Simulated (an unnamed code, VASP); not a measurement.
**Cross-check of CaCl2 between VASP and the unnamed code**

Wanted: the spread between two codes on one cell, functional and k mesh.

Method: plane waves, with VASP 6.6.1 beside it; single point at LDA, in the unnamed code.

## Step 1: Starting point

The structure is tetragonal, space group P4_2/mnm (No. 136). Conventional cell: a = 6.405 Å, b = 6.405 Å, c = 4.184 Å, α = 90.00°, β = 90.00°, γ = 90.00°. Ca has 6 Cl at 2.75 Å nearest. Cl has 3 Ca at 2.75 Å nearest. Farther neighbours and most contacts between anions are not listed.

As a file:

```xyz
6
Lattice="6.4052 0.0000 0.0000 0.0000 6.4052 0.0000 0.0000 0.0000 4.1843" Properties=species:S:1:pos:R:3 pbc="T T T"
Ca    0.0000    0.0000    0.0000
Ca    3.2026    3.2026    2.0922
Cl    1.2605    5.1447    2.0922
Cl    1.9421    1.9421    0.0000
Cl    5.1447    1.2605    2.0922
Cl    4.4631    4.4631    0.0000
```

## Step 2: VASP: single point, LDA

With cell and atoms fixed, the geometry can't cause a difference; cores, projectors, grids and the points listed under the comparison can.

Lines of VASP's logs that name or quote its potential files are left out.

Contents of INCAR:

```
SYSTEM = CaCl2
PREC = Accurate
ENCUT = 400
EDIFF = 1E-07
NELM = 100
ISMEAR = 0
SIGMA = 0.01
LREAL = .FALSE.
ALGO = Normal
GGA = CA
NBANDS = 30
LORBIT = 11
LWAVE = .FALSE.
LCHARG = .FALSE.
KPAR = 2
```

Contents of POSCAR:

```
CaCl2
1.0
    6.4052384500      0.0000000000      0.0000000000
    0.0000000000      6.4052384500      0.0000000000
    0.0000000000      0.0000000000      4.1843254500
Ca Cl
2 4
Direct
    0.0000000000      0.0000000000      0.0000000000
    0.5000000000      0.5000000000      0.5000000000
    0.1967961300      0.8032038700      0.5000000000
    0.3032038700      0.3032038700      0.0000000000
    0.8032038700      0.1967961300      0.5000000000
    0.6967961300      0.6967961300      0.0000000000
```

Contents of KPOINTS:

```
Automatic mesh
0
Gamma
3 3 5
0 0 0
```

The projector-augmented-wave data sets are Ca_sv and Cl (PBE family, release 64).

On the command line:

```sh
> mpirun -np 2 vasp_std
```

Numbers of over 12 decimals in the logs are rounded to 6 here.

What it wrote:

```text
[banner, memory and clock lines left out]
running    2 mpi-ranks, on    1 nodes
 distrk:  each k-point on    1 cores,    2 groups
 distr:  one band on    1 cores,    1 groups

 POSCAR found type information on POSCAR CaCl
 POSCAR found :  2 types and       6 ions
|                                                                             |
|               ----> ADVICE to this user running VASP <----                  |
|                                                                             |
|     You enforced a specific xc type in the INCAR file but a different       |
|     [... a line on the potential file left out ...]
|     I HOPE YOU KNOW WHAT YOU ARE DOING!                                     |
|                                                                             |

 LDA part: xc-table for (Slater(with rela. corr.)+CA(PZ))
 , standard interpolation
 POSCAR, INCAR and KPOINTS ok, starting setup
 FFT: planning ... GRIDC
 FFT: planning ... GRID_SOFT
 FFT: planning ... GRID
 WAVECAR not read
 entering main loop
       N       E                     dE             d eps       ncg     rms          rms(c)
DAV:   1     0.393974288555E+03    0.39397E+03   -0.19274E+04   540   0.118E+03
DAV:   2     0.449814508811E+01   -0.38948E+03   -0.37667E+03   726   0.325E+02
DAV:   3    -0.273113222229E+02   -0.31809E+02   -0.31693E+02   794   0.894E+01
DAV:   4    -0.285220264021E+02   -0.12107E+01   -0.12092E+01   864   0.168E+01
DAV:   5    -0.285701988382E+02   -0.48172E-01   -0.48162E-01   770   0.240E+00    0.627E+00
DAV:   6    -0.281781883183E+02    0.39201E+00   -0.10609E+00   688   0.408E+00    0.379E+00
DAV:   7    -0.281401164335E+02    0.38072E-01   -0.29553E-01   766   0.242E+00    0.138E+00
DAV:   8    -0.281401947814E+02   -0.78348E-04   -0.36412E-02   744   0.106E+00    0.191E-01
DAV:   9    -0.281406317736E+02   -0.43699E-03   -0.32613E-03   818   0.285E-01    0.954E-02
DAV:  10    -0.281408197392E+02   -0.18797E-03   -0.36166E-04   840   0.828E-02    0.157E-02
DAV:  11    -0.281408251324E+02   -0.53932E-05   -0.27844E-05   708   0.326E-02    0.799E-03
DAV:  12    -0.281408257423E+02   -0.60991E-06   -0.43689E-06   952   0.101E-02    0.333E-03
DAV:  13    -0.281408258717E+02   -0.12941E-06   -0.56443E-07   664   0.462E-03    0.998E-04
DAV:  14    -0.281408259056E+02   -0.33958E-07   -0.51780E-08   432   0.137E-03
   1 F= -.28140826E+02 E0= -.28140826E+02  d E =-.217795E-33
```

OUTCAR, selected parts (step 2):

```text
ion  position               nearest neighbor table
   1  0.000  0.000  0.000-   4 2.75   6 2.75   5 2.75   3 2.75   3 2.75   5 2.75
   2  0.500  0.500  0.500-   3 2.75   5 2.75   4 2.75   6 2.75   4 2.75   6 2.75
   3  0.197  0.803  0.500-   2 2.75   1 2.75   1 2.75
   4  0.303  0.303  0.000-   1 2.75   2 2.75   2 2.75
   5  0.803  0.197  0.500-   2 2.75   1 2.75   1 2.75
   6  0.697  0.697  0.000-   1 2.75   2 2.75   2 2.75

  LATTYP: Found a simple tetragonal cell.
 ALAT       =     6.4052384500
 C/A-ratio  =     0.6532661481

 Subroutine GETGRP returns: Found 16 space group operations
 (whereof  8 operations were pure point group operations)

The static configuration has the point symmetry D_2h.
 The point group associated with its full space group is D_4h.

 Found      9 irreducible k-points:

   k-points           NKPTS =      9   k-points in BZ     NKDIM =      9   number of bands    NBANDS=     30

   dimension x,y,z NGX =    42 NGY =   42 NGZ =   28
   dimension x,y,z NGXF=    84 NGYF=   84 NGZF=   56

   ENCUT  =  400.0 eV  29.40 Ry    5.42 a.u.  10.45 10.45  6.82*2*pi/ulx,y,z

   NELECT =      48.0000    total number of electrons

 k-points in reciprocal lattice and weights: Automatic mesh
   0.00000000  0.00000000  0.00000000       0.022
   0.33333333  0.00000000  0.00000000       0.089
   0.33333333  0.33333333  0.00000000       0.089
   0.00000000  0.00000000  0.20000000       0.044
   0.33333333  0.00000000  0.20000000       0.178
   0.33333333  0.33333333  0.20000000       0.178
   0.00000000  0.00000000  0.40000000       0.044
   0.33333333  0.00000000  0.40000000       0.178
   0.33333333  0.33333333  0.40000000       0.178

 average (electrostatic) potential at core
       1 -47.6142       2 -47.6142       3 -94.0085       4 -94.0085       5 -94.0085
       6 -94.0085

 E-fermi :  -0.6806

 k-point     1 :       0.0000    0.0000    0.0000
  band No.  band energies     occupation
    ...
     20      -1.9967      2.00000
     21      -1.2615      2.00000
     22      -1.0178      2.00000
     23      -1.0178      2.00000
     24      -0.7634      2.00000
     25       4.2959      0.00000
     26       4.3329      0.00000
     27       4.8674      0.00000
     28       5.2855      0.00000
     29       5.2978      0.00000
    ...

 k-point     2 :       0.3333    0.0000    0.0000
  band No.  band energies     occupation
    ...
     20      -1.7702      2.00000
     21      -1.6020      2.00000
     22      -1.4340      2.00000
     23      -1.1205      2.00000
     24      -0.9528      2.00000
     25       4.5703      0.00000
     26       4.7018      0.00000
     27       5.3303      0.00000
     28       5.4662      0.00000
     29       5.5135      0.00000
    ...

 k-point     3 :       0.3333    0.3333    0.0000
  band No.  band energies     occupation
    ...
     20      -1.7017      2.00000
     21      -1.5771      2.00000
     22      -1.5290      2.00000
     23      -1.2936      2.00000
     24      -1.1098      2.00000
     25       4.5739      0.00000
     26       4.7395      0.00000
     27       5.3300      0.00000
     28       5.4662      0.00000
     29       5.5105      0.00000
    ...

  Total       -2.7512929     -2.7512929     -3.2607007      0.0000000      0.0000000      0.0000000
  in kB      -25.6774180    -25.6774180    -30.4316474      0.0000000      0.0000000      0.0000000
  external PRESSURE =     -27.2621612 kB  Pullay stress =       0.0000000 kB

  energy-cutoff  :      400.00
  volume of cell :      171.67
      direct lattice vectors                 reciprocal lattice vectors
     6.405238450  0.000000000  0.000000000     0.156122213  0.000000000  0.000000000
     0.000000000  6.405238450  0.000000000     0.000000000  0.156122213  0.000000000
     0.000000000  0.000000000  4.184325450     0.000000000  0.000000000  0.238987147

 POSITION                                       TOTAL-FORCE (eV/Angst)
 -----------------------------------------------------------------------------------
      0.00000      0.00000      0.00000         0.000000      0.000000      0.000000
      3.20262      3.20262      2.09216         0.000000      0.000000      0.000000
      1.26053      5.14471      2.09216        -0.052631      0.052631      0.000000
      1.94209      1.94209      0.00000         0.052631      0.052631      0.000000
      5.14471      1.26053      2.09216         0.052631     -0.052631     -0.000000
      4.46315      4.46315      0.00000        -0.052631     -0.052631     -0.000000
 -----------------------------------------------------------------------------------
    total drift:                               -0.000000      0.000000     -0.000000

  FREE ENERGIE OF THE ION-ELECTRON SYSTEM (eV)
  ---------------------------------------------------
  free  energy   TOTEN  =       -28.1408259056 eV

  energy  without entropy=      -28.1408259056  energy(sigma->0) =      -28.14082591

 total charge
# of ion       s       p       d       tot
------------------------------------------
    1        2.026   5.846   0.216   8.088
    2        2.026   5.846   0.216   8.088
    3        1.574   3.520   0.000   5.094
    4        1.574   3.520   0.000   5.094
    5        1.574   3.520   0.000   5.094
    6        1.574   3.520   0.000   5.094
--------------------------------------------------
tot         10.346  25.773   0.433  36.551

[... 3 further parts left out ...]
```

The run ends at a pressure of -2.73 GPa, with forces up to 0.074 eV/Å.

## Step 3: unnamed code: single point, LDA

The unnamed code runs on its default PAW (the set named soft_2) files.

The same cell, functional (in two slightly different forms), mesh and smearing now go to the unnamed code, which takes its cutoff from its data sets.

Contents of input.yaml:

```yaml
crystal:
  lattice:
    - [6.40523845, 0.0, 0.0]
    - [0.0, 6.40523845, 0.0]
    - [0.0, 0.0, 4.18432545]
  atoms:
    - { symbol: Ca, position: [0.0, 0.0, 0.0] }
    - { symbol: Ca, position: [0.5, 0.5, 0.5] }
    - { symbol: Cl, position: [0.19679613, 0.80320387, 0.5] }
    - { symbol: Cl, position: [0.30320387, 0.30320387, 0.0] }
    - { symbol: Cl, position: [0.80320387, 0.19679613, 0.5] }
    - { symbol: Cl, position: [0.69679613, 0.69679613, 0.0] }
hamiltonian:
  xc: lda
  pseudopotentials: { kind: paw }
kpoints:
  mp_grid: { grid: [3, 3, 5] }
scf:
  occupations: { method: gaussian, width: 0.01 }
  n_extra_bands: 5
output:
  forces: true
  stress: true
  eigenvalues: true
```

On the command line:

```sh
> dft run input.yaml --threads 4 --pin off --max-ram 9216MiB --backend cpu --events-out ev --progress --plain --runs-dir out
```

What it wrote:

```text
scf.n_extra_bands = 5 over 24 filled bands (N_el = 48.0): the run solves 29 bands
Engine: dft, aarch64-unknown-linux-gnu
Pseudopotentials: kind: paw
Pseudopotential: Ca, paw, valence charge 10, recommended cutoff 420 eV (normal), Ca.paw
Pseudopotential: Cl, paw, valence charge 7, recommended cutoff 420 eV (normal), Cl.paw
Functional definition: SPW92
  exchange = slater_x
  correlation = pw_c
Crystal: 6 atoms, lattice volume = 171.671 Å³
Basis set: ecut = 420 eV, 3337 PW (Γ)
Bands: 29, of which v1, the nominal top of the filled ones, is band 24 counted from 1 (23 counted from 0)
Symmetry: 16 space group operations
Space group: P42/mnm (ITA 136), of the structure as read, at distance tolerance 5.6e-5 Å
k-points: 9 of 45
Non-local potential: Ca, projectors of the file, l = 0: 3, l = 1: 2, l = 2: 2
Non-local potential: Cl, projectors of the file, l = 0: 2, l = 1: 2, l = 2: 2
PAW form: soft (Blöchl's): semilocal exchange-correlation on the pseudo side does not see the compensation charge
PAW frozen core: Ca, regenerated for the run's functional, and the local potential with it (the file was generated under x = pbe(κ = 0.804, μ = 0.219515), c = pbe(β = 0.066725))
PAW frozen core: Cl, regenerated for the run's functional, and the local potential with it (the file was generated under x = pbe(κ = 0.804, μ = 0.219515), c = pbe(β = 0.066725))
PAW one-centre angular grid: Ca, 110 points (default); XC on 64 Gauss nodes
PAW one-centre angular grid: Cl, 110 points (default); XC on 64 Gauss nodes
Initial density: superposition of atomic densities (neutral atoms: chi_scale 0, normalization atom), corrected by the library's trained network
Initial wavefunctions: pseudopotential atomic-orbital guess
Functional: x = slater, c = lda
SCF iter   1: F=—  HF=-7735.902854 eV  |F-HF|=—  |Δ(HF+E_count)|=         —  Δρ=6.07e-3  dr2=6.98e-2  ethr=1.77e-3  ⟨swp⟩=10.7  Hψ=1469  notcnv=0
preconditioner: auto → Resta (q_TF=auto, 2.206 Å⁻¹)  ε∞=2.8  [insulator: Δε(μ)=4.907 eV  Ē_g=14.174 eV  σ=0.010 eV  W_gap=1.00  n_scr=38 (ndim 8)  ℏωp=18.8 eV  f_vac=0.095  D(μ)=0.00/eV (n_scr^D=0)  ε∞_Penn≈2.8]
SCF iter   2: F=—  HF=-7735.884426 eV  |F-HF|=—  |Δ(HF+E_count)|=   1.84e-2  Δρ=3.08e-3  dr2=1.36e-2  ethr=1.45e-4  ⟨swp⟩=2.3  Hψ=474  notcnv=0  defer=2
SCF iter   3: F=—  HF=-7735.880825 eV  |F-HF|=—  |Δ(HF+E_count)|=   3.60e-3  Δρ=5.51e-4  dr2=3.89e-4  ethr=2.83e-5  ⟨swp⟩=2.4  Hψ=400  notcnv=0  defer=9
SCF iter   4: F=—  HF=-7735.880849 eV  |F-HF|=—  |Δ(HF+E_count)|=   2.33e-5  Δρ=8.17e-5  dr2=1.32e-5  ethr=8.11e-7  ⟨swp⟩=1.1  Hψ=253  notcnv=0  defer=9
SCF iter   5: F=—  HF=-7735.880847 eV  |F-HF|=—  |Δ(HF+E_count)|=   2.05e-6  Δρ=2.17e-5  dr2=1.04e-6  ethr=2.75e-8  ⟨swp⟩=2.1  Hψ=394  notcnv=0  defer=9
SCF iter   6: F=-7735.880847 eV  HF=-7735.880847 eV  |F-HF|=9.07e-9  |Δ(HF+E_count)|=   2.09e-7  Δρ=3.92e-6  dr2=3.98e-8  ethr=2.08e-10  ⟨swp⟩=10.2  Hψ=1242  notcnv=0
SCF 1 converged in 6 iterations: F = -7735.880847 eV  dr2 = 3.98e-8
  greatest PAW one-centre occupation: 0.996 electrons in one spin orbital (limit 2), on the Ca atom at site 1 (counted from 0), in its partial waves of l = 0
SCF converged after 6 iterations
Free energy (F): -7735.880847 eV
Harris-Foulkes:  -7735.880847 eV  (|F-HF|=9.07e-9)
Internal energy: -7735.880847 eV  (E = F + TS)
E sigma→0 (E₀):  -7735.880847 eV
Fermi energy:    3.913265 eV
--- Per-component energies (eV) ---
  E_band       = -450.681404
  E_kinetic    = 1197.630546
  E_local      = -2849.406290  (includes V_loc(G=0)·N_el)
  E_nonlocal   = 254.113663
  E_hartree    = 948.700541
  E_xc         = -694.015151
  E_vxc        = -825.752789  (∫ρ·V_xc dr)
  E_paw        = -4133.486982  (= ΣΔE_a)
  E_vpaw       = -124.671675  (= ΣTr[D̂ρ^β])
  E_aug_tail   = 0.000385  (compensation charges beyond the density's cutoff)
  E_ewald      = -2460.745857
  E_core_change = 1.328298  (= ΣΔE_core)
  E_smearing   = -0.000000  (= −TS)
  E_closure    = 0.000000  (closes the sum)
  Σ components = -7735.880847   (vs F -7735.880847, Δ=0.00e0)
--- Forces (eV/Å), atoms counted from 1 ---
  atom   1  Ca     0.00000000    -0.00000000     0.00000000
  atom   2  Ca    -0.00000000    -0.00000000    -0.00000000
  atom   3  Cl    -0.05730016     0.05730016     0.00000000
  atom   4  Cl     0.05730016     0.05730016    -0.00000000
  atom   5  Cl     0.05730016    -0.05730016    -0.00000000
  atom   6  Cl    -0.05730016    -0.05730016     0.00000000
  max |Σ_I F_I| component: 6.94e-18 eV/Å
--- Stress (GPa, compression-positive) ---
       -2.682525       0.000000       0.000000
        0.000000      -2.682525       0.000000
        0.000000       0.000000      -3.188091
  P = ⅓ Tr σ = -2.8510 GPa (-28.510 kbar)
--- Band table (eV; the first three rows and the last of 9) ---
  k-point 0: bands = [... 20 lower, 0.8836, 1.1295, 1.1295, 1.3885, 6.4381, 6.4772, 7.0067, 7.4354, ... 1 higher]
  k-point 1: bands = [... 20 lower, 0.3817, 0.9721, 0.9721, 1.2415, 6.8767, 7.2239, 7.3018, 7.3018, ... 1 higher]
  k-point 2: bands = [... 20 lower, 0.2858, 0.7355, 0.7355, 0.8076, 7.3155, 7.4503, 7.4503, 7.5269, ... 1 higher]
  k-point 8: bands = [... 20 lower, 0.6965, 0.8180, 0.8973, 0.9917, 6.9663, 7.2236, 7.3733, 7.7624, ... 1 higher]
```

Elapsed: 1.6 s, on 4 threads of Arm Neoverse N1, shared host; peak memory 0.39 GiB; 5.2 s of CPU time.

The run ends at a pressure of -2.85 GPa, with forces up to 0.081 eV/Å.

## Step 4: Comparison

Known differences besides the potentials themselves: the two LDA forms differ slightly; the cutoff is 420 eV in the unnamed code and 400 eV in VASP; the unnamed code makes its cores anew for this functional, VASP keeps those of its PBE data sets; VASP's log shows a relativistic correction to its local exchange, the unnamed code's none. Total energies have different zeros and are not compared.

Both answers:

| quantity | unnamed code | VASP | difference |
| --- | --- | --- | --- |
| pressure (GPa) | -2.85 | -2.73 | -0.12 |
| gap on the k mesh (eV) | 5.050 | 5.059 | -0.010 |

Forces (eV/Å; atoms numbered as in POSCAR):

| atom | unnamed code x, y, z | VASP x, y, z |
| --- | --- | --- |
| Ca1 | 0.000, 0.000, 0.000 | 0.000, 0.000, 0.000 |
| Ca2 | 0.000, 0.000, 0.000 | 0.000, 0.000, 0.000 |
| Cl3 | -0.057, 0.057, 0.000 | -0.053, 0.053, 0.000 |
| Cl4 | 0.057, 0.057, 0.000 | 0.053, 0.053, 0.000 |
| Cl5 | 0.057, -0.057, 0.000 | 0.053, -0.053, 0.000 |
| Cl6 | -0.057, -0.057, 0.000 | -0.053, -0.053, 0.000 |

The forces differ by 3.1 meV/Å r.m.s., which is 8.9 % of the r.m.s. force of 0.04 eV/Å (both taken over all components). A gap on the mesh is an upper bound, since the band edges may lie between its points.

## Step 5: Other set-ups

Further runs change the set-up of one program: the unnamed code's method, potentials or start, or VASP's data sets, cutoff or form of LDA. The table gives the unnamed code less VASP for each quantity, since a change that brings one quantity closer may part another.

| run | r.m.s. force difference (meV/Å) | pressure (GPa) | gap on the k mesh (eV) |
| --- | --- | --- | --- |
| as above | 3.1 | -0.12 | -0.0097 |
| unnamed code's all-electron LAPW method | 3.0 | -0.12 | -0.0092 |

The further unnamed-code run took 9.4 s on 4 threads of Arm Neoverse N1, shared host.

## Step 6: What came out

| Quantity | Value |
| --- | --- |
| r.m.s. force difference (single point, LDA) | 3.1 meV/Å |

The r.m.s. force difference is 3.1 meV/Å (single point, LDA), within the 12 meV/Å picked in this series as the mark of a large difference. For single point, LDA, no further run moves any of the tabulated differences by more than a quarter of its size. How closely two codes agree says nothing of how well the functional describes the real material.

[Lines on the potential files, build, host, timing and source positions are cut from VASP's logs without a mark.]

[Logs are printed without paths, hosts, clocks, repeated set-up lines and the standing remarks that a program may print on its own settings, such as how far it seeks lower states.]

[Hosts, paths, dates, database ids (printed as entryN), source tags and the programs' standing remarks are cut or masked in the printed files.]
